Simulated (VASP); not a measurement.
# Li16HCl16 (a cell with a defect) in VASP: single point with PBE

Aim: the single point of Li16HCl16 (a cell with a defect) with PBE.

Program: VASP 6.6.1. These are calculated values, not measurements. Logs are shortened: lines on timing, memory, paths and dates and some standing lists are left out, and cuts for length are marked.

## 1. The cell of the first run

The cell holds a defect, 33 atoms: a = 8.918 Å, b = 8.918 Å, c = 8.918 Å, α = 109.47°, β = 109.47°, γ = 109.47°.

## 2. Single point, PBE, collinear spin

INCAR reads:

```
PREC     = Accurate       # precision mode
ENCUT    = 520            # plane-wave cutoff, eV
EDIFF    = 1E-7           # SCF threshold, eV
ISMEAR   = -1             # smearing method
SIGMA    = 0.01           # smearing width, eV
LREAL    = Auto         
LASPH    = True           # aspherical terms in the spheres
NELM     = 150            # most SCF steps
ALGO     = Normal         # electronic algorithm
ISIF     = 2              # what is computed and relaxed
LWAVE    = False          # write WAVECAR
LCHARG   = True           # write CHGCAR
ISPIN    = 2              # spin polarisation
MAGMOM   = 0 0.02 0.01 0.01 0.01 0.02 0 0.01 0 0.02 0.01 0.01 0.01 0.02 0 0.01 0 0.01 0.01 0 0.01 0.01 0 0 0 0.01 0.03 0 0.03 0.01 0 0 0.1 # initial moments
LORBIT   = 11             # projections on sites
NUPDOWN  = 1.0            # fixed moment
GGA      = PE             # functional
LELF     = True           # ELF
LVHAR    = True         
NBANDS   = 106            # bands
```

KPOINTS reads:

```
Automatic mesh
0
Gamma
  1 1 1
```

POSCAR reads:

```
Li16HCl16
1.0
   -5.1489283953      5.1489283953      5.1489283953
    5.1489283953     -5.1489283953      5.1489283953
    5.1489283953      5.1489283953     -5.1489283953
Li Cl H
16 16 1
Direct
    0.0050962194     -0.0043497066      0.0104576612
    0.0085413682      0.2593868109      0.7494856498
   -0.0059634531      0.4948492905      0.4994349344
   -0.0024077171      0.7466382629      0.2476140734
    0.2457408435     -0.0017504464      0.7511396942
    0.2314981522      0.2339307848      0.5011116109
    0.2342583207      0.4969447805      0.2395834147
    0.2423201007      0.7466409170      0.0029871786
    0.4839108678     -0.0043001064      0.4892342267
    0.4957480367      0.2339251101      0.2368152414
    0.4941307409      0.4949161826     -0.0005874358
    0.4678892384      0.7469251750      0.7770921805
    0.7457613920     -0.0018165117      0.2510461134
    0.7441601422      0.2593814316      0.0139025213
    0.7560390689      0.4969917053      0.7614035094
    0.7719840070      0.7469273578      0.4734454992
   -0.0026095596      0.0007201418      0.5020109489
   -0.0039308053      0.2464232535      0.2487720975
   -0.0094589382      0.4877343588     -0.0041160404
   -0.0016245461      0.7464097747      0.7518549764
    0.2493551594      0.0053599272      0.2546955911
    0.2434267319      0.2464233606      0.0014044433
    0.2427302510      0.4925703093      0.7485221811
    0.2413883132      0.7464095688      0.4985951520
    0.4966784172      0.0007196269      0.0027255940
    0.4963313036      0.2464082716      0.7490352191
    0.5120413837      0.5307030238      0.5173750741
    0.4932467979      0.7464085044      0.2467287070
    0.7269930863     -0.0393962279      0.7323191317
    0.7436887457      0.2464136138      0.5016661847
    0.7431826465      0.4925650132      0.2480644576
    0.7465182482      0.7464090701      0.0037072581
    0.6193253782      0.7451950562      0.6246483593
```

Potentials or basis: VASP PAW PBE potentials, release 64 (Li_sv, Cl, H).

Launch:

```sh
> cat potpaw_PBE.64/Li_sv/POTCAR potpaw_PBE.64/Cl/POTCAR potpaw_PBE.64/H/POTCAR > POTCAR
> mpirun -np 1 vasp_gam > vasp.out
```

OUTCAR:

```text
PREC = Accurate
   ENCUT = 520
   EDIFF = 1E-7
   ISMEAR = -1
   LREAL = Auto
   LASPH = True
   NELM = 150
   ISIF = 2
   ISPIN = 2
   LORBIT = 11
   NUPDOWN = 1.0
   GGA = PE

 ion  position               nearest neighbor table
   1  0.005  0.996  0.010-  21 2.47  18 2.57  22 2.57  32 2.58  20 2.58
   2  0.009  0.259  0.749-  23 2.41  19 2.54  17 2.55  30 2.58  22 2.58
   3  0.994  0.495  0.499-  20 2.57  24 2.57  31 2.57  23 2.57  30 2.58  18 2.58
   4  0.998  0.747  0.248-  32 2.55  24 2.55  21 2.59  19 2.59  17 2.62  31 2.62
   5  0.246  0.998  0.751-  20 2.57  17 2.57  25 2.57  24 2.57  22 2.58  26 2.58
   6  0.231  0.234  0.501-  17 2.41  21 2.54  23 2.55  18 2.58  26 2.58
   7  0.234  0.497  0.240-  19 2.46  22 2.57  18 2.57  28 2.58  24 2.58
   8  0.242  0.747  0.003-  20 2.55  28 2.55  21 2.59  19 2.59  25 2.62  23 2.62
   9  0.484  0.996  0.489-  21 2.47  30 2.57  26 2.57  28 2.58  24 2.58
  10  0.496  0.234  0.237-  25 2.41  21 2.54  31 2.55  22 2.58  30 2.58
  11  0.494  0.495  0.999-  32 2.57  28 2.57  23 2.57  31 2.57  26 2.58  22 2.58
  12  0.468  0.747  0.777-  25 2.34  23 2.34  24 2.62  32 2.63
  13  0.746  0.998  0.251-  32 2.57  25 2.57  28 2.57  17 2.57  18 2.58  30 2.58
  14  0.744  0.259  0.014-  31 2.41  19 2.54  25 2.55  26 2.58  18 2.58
  15  0.756  0.497  0.761-  19 2.46  26 2.57  30 2.57  32 2.58  20 2.58
  16  0.772  0.747  0.473-  17 2.34  31 2.34  28 2.63  20 2.63
  17  0.997  0.001  0.502-  16 2.34   6 2.41   2 2.55   5 2.57  13 2.57   4 2.62
  18  0.996  0.246  0.249-   7 2.57   1 2.57  14 2.58  13 2.58   3 2.58   6 2.58
  19  0.991  0.488  0.996-   7 2.46  15 2.46   2 2.54  14 2.54   8 2.59   4 2.59
  20  0.998  0.746  0.752-   8 2.55   3 2.57   5 2.57   1 2.58  15 2.58  16 2.63
  21  0.249  0.005  0.255-   9 2.47   1 2.47  10 2.54   6 2.54   8 2.59   4 2.59
  22  0.243  0.246  0.001-   7 2.57   1 2.57   2 2.58   5 2.58  10 2.58  11 2.58
  23  0.243  0.493  0.749-  12 2.34   2 2.41   6 2.55  11 2.57   3 2.57   8 2.62
  24  0.241  0.746  0.499-   4 2.55   3 2.57   5 2.57   9 2.58   7 2.58  12 2.62
  25  0.497  0.001  0.003-  12 2.34  10 2.41  14 2.55  13 2.57   5 2.57   8 2.62
  26  0.496  0.246  0.749-  15 2.57   9 2.57  14 2.58   5 2.58  11 2.58   6 2.58
  27  0.512  0.531  0.517-  33 1.56
  28  0.493  0.746  0.247-   8 2.55  11 2.57  13 2.57   9 2.58   7 2.58  16 2.63
  29  0.727  0.961  0.732-  33 1.57
  30  0.744  0.246  0.502-  15 2.57   9 2.57   2 2.58  13 2.58   3 2.58  10 2.58
  31  0.743  0.493  0.248-  16 2.34  14 2.41  10 2.55   3 2.57  11 2.57   4 2.62
  32  0.747  0.746  0.004-   4 2.55  11 2.57  13 2.57   1 2.58  15 2.58  12 2.63
  33  0.619  0.745  0.625-  27 1.56  29 1.57

  LATTYP: Found a body centered cubic cell.
 ALAT       =    10.2978567906

  Lattice vectors:

 A1 = (  -5.1489283953,   5.1489283953,   5.1489283953)
 A2 = (   5.1489283953,  -5.1489283953,   5.1489283953)
 A3 = (   5.1489283953,   5.1489283953,  -5.1489283953)

Analysis of symmetry for initial positions (statically):
=====================================================================
 Subroutine PRICEL returns:
 Original cell was already a primitive cell.

 Routine SETGRP: Setting up the symmetry group for a
 body centered cubic supercell.

 Subroutine GETGRP returns: Found  1 space group operations
 (whereof  1 operations were pure point group operations)
 out of a pool of 48 trial point group operations.

The static configuration has the point symmetry C_1 .

Analysis of symmetry for dynamics (positions and initial velocities):
=====================================================================
 Subroutine PRICEL returns:
 Original cell was already a primitive cell.

 Routine SETGRP: Setting up the symmetry group for a
 body centered cubic supercell.

 Subroutine GETGRP returns: Found  1 space group operations
 (whereof  1 operations were pure point group operations)
 out of a pool of 48 trial point group operations.

The dynamic configuration has the point symmetry C_1 .

Analysis of structural, dynamic, and magnetic symmetry:
=====================================================================
 Subroutine PRICEL returns:
 Original cell was already a primitive cell.

 Routine SETGRP: Setting up the symmetry group for a
 body centered cubic supercell.

 Subroutine GETGRP returns: Found  1 space group operations
 (whereof  1 operations were pure point group operations)
 out of a pool of 48 trial point group operations.

The overall configuration has the point symmetry C_1 .

 Subroutine INISYM returns: Found  1 space group operations
 (whereof  1 operations are pure point group operations),
 and found     1 'primitive' translations

----------------------------------------------------------------------------------------
[... 123 lines left out ...]
   ISTART =      0    job   : 0-new  1-cont  2-samecut
   ICHARG =      2    charge: 1-file 2-atom 10-const
   ISPIN  =      2    spin polarized calculation?
   LNONCOLLINEAR =      F non collinear calculations
   LSORBIT =      F    spin-orbit coupling
   LASPH  =      T    aspherical Exc in radial PAW
   ENCUT  =  520.0 eV  38.22 Ry    6.18 a.u.  16.58 16.58 16.58*2*pi/ulx,y,z
   NELM   =    150;   NELMIN=  2; NELMDL= -5     # of ELM steps
   EDIFF  = 0.1E-06   stopping-criterion for ELM
   LREAL  =      T    real-space projection
   EDIFFG = 0.1E-05   stopping-criterion for IOM
   NSW    =      0    number of steps for IOM
   IBRION =     -1    ionic relax: 0-MD 1-quasi-New 2-CG
   NFREE  =      0    steps in history (QN), initial steepest desc. (CG)
   ISIF   =      2    stress and relaxation
   ISYM   =      2    0-nonsym 1-usesym 2-fastsym
   POTIM  = 0.5000    time-step for ionic-motion
   TEBEG  =    0.0;   TEEND  =   0.0 temperature during run
   PSTRESS=    0.0 pullay stress
   NELECT =     161.0000    total number of electrons
   NUPDOWN=       1.0000    fix difference up-down
   EMIN   =  10.00;   EMAX   =-10.00  energy-range for DOS
   EFERMI =   0.00;   METHOD = LEGACY
   ISMEAR =    -1;   SIGMA  =   0.01  broadening in eV -4-tet -1-fermi 0-gaus
   EFERMI_NEDOS =   21; number of points for ismear=-14 and -15
   IALGO  =     38    algorithm
   IMIX   =      4    mixing-type and parameters
     AMIX     =   0.40;   BMIX     =  1.00
     AMIX_MAG =   1.60;   BMIX_MAG =  1.00
  volume/ion in A,a.u.               =      16.55       111.66
  Fermi-wavevector in a.u.,A,eV,Ry     =   1.089632  2.059106 16.154175  1.187298
  Thomas-Fermi vector in A             =   2.225840
   LORBIT       =     11    0 simple, 1 ext, 2 COOP (PROOUT), +10 PAW based schemes
   GGA     = PE    functional components
   LHFCALC =     F    Hartree Fock is set to
   AEXX    =    0.0000 exact exchange contribution
   IVDW    =     0    specifies the selected vdW correction
   LEPSILON=     F    determine dielectric tensor
   LRPA    =     F    only Hartree local field effects (RPA)
 spin polarized calculation
  energy-cutoff  :      520.00
  volume of cell :      546.02
 maximum number of plane-waves:      7386
 NGX is ok and might be reduce to    70
   NGX = 33   NGY = 33   NGZ = 33

 number of electron     161.0000013 magnetization       1.0000094

 Free energy of the ion-electron system (eV)
  ---------------------------------------------------
  ext. energy  EPLUGINS =         0.00000000
  ---------------------------------------------------
  free energy    TOTEN  =      -116.59221067 eV

  energy without entropy =     -116.59221067  energy(sigma->0) =     -116.59221067

 E-fermi :   0.8686     XC(G=0):  -8.7254

 val. band max:        6.3450886783   @ k =   0.0000   0.0000   0.0000
 cond. band min:       6.6528730141   @ k =   0.0000   0.0000   0.0000
 fundamental gap:      0.3077843357
 Fermi energy:         6.5923822749

 spin component 1

 k-point     1 :       0.0000    0.0000    0.0000
  band No.  band energies     occupation
      1     -43.0523      1.00000
      2     -43.0522      1.00000
      3     -43.0342      1.00000
      4     -43.0340      1.00000
      5     -43.0328      1.00000
      6     -43.0326      1.00000
[... 84 lines left out ...]
     91       8.6092      0.00000
     92       8.6300      0.00000
 Fermi energy:         0.8686139087

 spin component 2

 k-point     1 :       0.0000    0.0000    0.0000
  band No.  band energies     occupation
      1     -43.0418      1.00000
      2     -43.0417      1.00000
      3     -43.0267      1.00000
      4     -43.0265      1.00000
      5     -43.0252      1.00000
      6     -43.0250      1.00000
[... 84 lines left out ...]
     91       8.6983      0.00000
     92       8.7109      0.00000
 [bands above 92 left out]

------------------------ aborting loop because EDIFF is reached ----------------------------------------

  FORCE on cell =-STRESS in cart. coord.  units (eV):
  Direction    XX          YY          ZZ          XY          YZ          ZX
  --------------------------------------------------------------------------------------
  -------------------------------------------------------------------------------------
  Total        8.3877093      4.6542276      8.3858446     -0.0015248      0.0020026      2.2709078
  in kB       24.6118015     13.6567593     24.6063301     -0.0044743      0.0058762      6.6634561
  external PRESSURE =      20.9582970 kB  Pullay stress =       0.0000000 kB

 VOLUME and BASIS-vectors are now :
 -----------------------------------------------------------------------------
  energy-cutoff  :      520.00
  volume of cell :      546.02
      direct lattice vectors                 reciprocal lattice vectors
    -5.148928395  5.148928395  5.148928395     0.000000000  0.097107585  0.097107585
     5.148928395 -5.148928395  5.148928395     0.097107585  0.000000000  0.097107585
     5.148928395  5.148928395 -5.148928395     0.097107585  0.097107585  0.000000000

 POSITION                                       TOTAL-FORCE (eV/Angst)
 -----------------------------------------------------------------------------------
      5.15414     -5.04645      5.09893         0.034418     -0.113357      0.034333
      5.15063      2.56746     -2.47950         0.070209     -0.001403     -0.178334
      0.00128      5.14183      5.09461        -0.019334      0.000567     -0.018038
     -0.01720      2.56709      7.70597        -0.043832      0.000363      0.043356
      7.74218     -0.00705      2.53765         0.019694      0.000674      0.018763
      2.59271      2.56766     -0.18373        -0.070512     -0.000069      0.175673
[... 25 lines left out ...]
      0.01853      0.01965      7.66789         0.050562      0.033179     -0.050936
      3.86436      2.56818      3.80955         0.015634      0.000579      0.015498
 -----------------------------------------------------------------------------------
    total drift:                               -0.004620      0.000111      0.003914

  FREE ENERGIE OF THE ION-ELECTRON SYSTEM (eV)
  ---------------------------------------------------
  free  energy   TOTEN  =      -116.5922106659 eV

  energy  without entropy=     -116.5922106659  energy(sigma->0) =     -116.59221067

 total charge

# of ion       s       p       d       tot
------------------------------------------
    1        2.006   0.033   0.000   2.039
    2        2.011   0.035   0.000   2.046
    3        2.007   0.033   0.000   2.040
    4        2.009   0.032   0.000   2.041
    5        2.007   0.033   0.000   2.040
    6        2.011   0.035   0.000   2.046
[... 25 lines left out ...]
   32        1.592   3.588   0.000   5.180
   33        0.479   0.048   0.000   0.528
--------------------------------------------------
tot         58.170  57.943   0.000 116.112

 magnetization (x)

# of ion       s       p       d       tot
------------------------------------------
    1        0.001   0.000   0.000   0.001
    2        0.007   0.002   0.000   0.009
    3        0.002   0.000   0.000   0.002
    4        0.005   0.001   0.000   0.005
    5        0.002   0.000   0.000   0.002
    6        0.007   0.002   0.000   0.009
[... 25 lines left out ...]
   32        0.004  -0.002   0.000   0.002
   33        0.075   0.001   0.000   0.075
--------------------------------------------------
tot          0.268  -0.016   0.000   0.252
```

It took 2.9 min on 1 thread of AMD EPYC 9R45 (Zen 5), shared host; peak memory 0.91 GiB.

What came out:

- Free energy: -116.5922 eV
- Largest force: 1.554 eV/Å
- Net moment: 1.00 μB per cell
- Site moments: Li +0.00, +0.01 (each value once); Cl +0.00, +0.01, +0.03 (each value once); H +0.07 μB
- Valence electrons inside the program's atomic spheres: Li 2.04, 2.05 (each value once); Cl 5.20, 5.18, 5.16 (each value once); H 0.53

Forces in eV/Å, atoms in the order of the input:
```
Li   0.034 -0.113  0.034
Li   0.070 -0.001 -0.178
Li  -0.019  0.001 -0.018
Li  -0.044  0.000  0.043
Li   0.020  0.001  0.019
Li  -0.071  0.000  0.176
Li  -0.034  0.115 -0.033
Li   0.043  0.000 -0.043
Li   0.034  0.113  0.035
Li   0.178  0.001 -0.070
Li  -0.019  0.000 -0.018
Li  -0.179  0.002  0.177
Li   0.020  0.001  0.019
Li  -0.178 -0.001  0.070
Li  -0.035 -0.116 -0.033
Li   0.176  0.000 -0.179
Cl  -0.078  0.000  0.018
Cl   0.080  0.001 -0.080
Cl   0.162  0.000  0.162
Cl  -0.051  0.034  0.051
Cl  -0.164  0.000 -0.164
Cl  -0.079  0.001  0.080
Cl   0.077  0.000 -0.019
Cl   0.051 -0.034 -0.050
Cl   0.019 -0.001 -0.079
Cl   0.080 -0.001 -0.079
Cl  -1.099 -0.001 -1.099
Cl  -0.050 -0.034  0.051
Cl   1.086 -0.001  1.086
Cl  -0.079 -0.001  0.080
Cl  -0.019  0.000  0.078
Cl   0.051  0.033 -0.051
H    0.016  0.001  0.015
```

Caveat: the k points lie up to 0.86 Å⁻¹ apart; the cutoff is under 1.25 times the usual one of these potentials, so pressure, stress and relaxed cells hold a basis-set (Pulay) error; the total moment is fixed, so each spin has its own Fermi level.
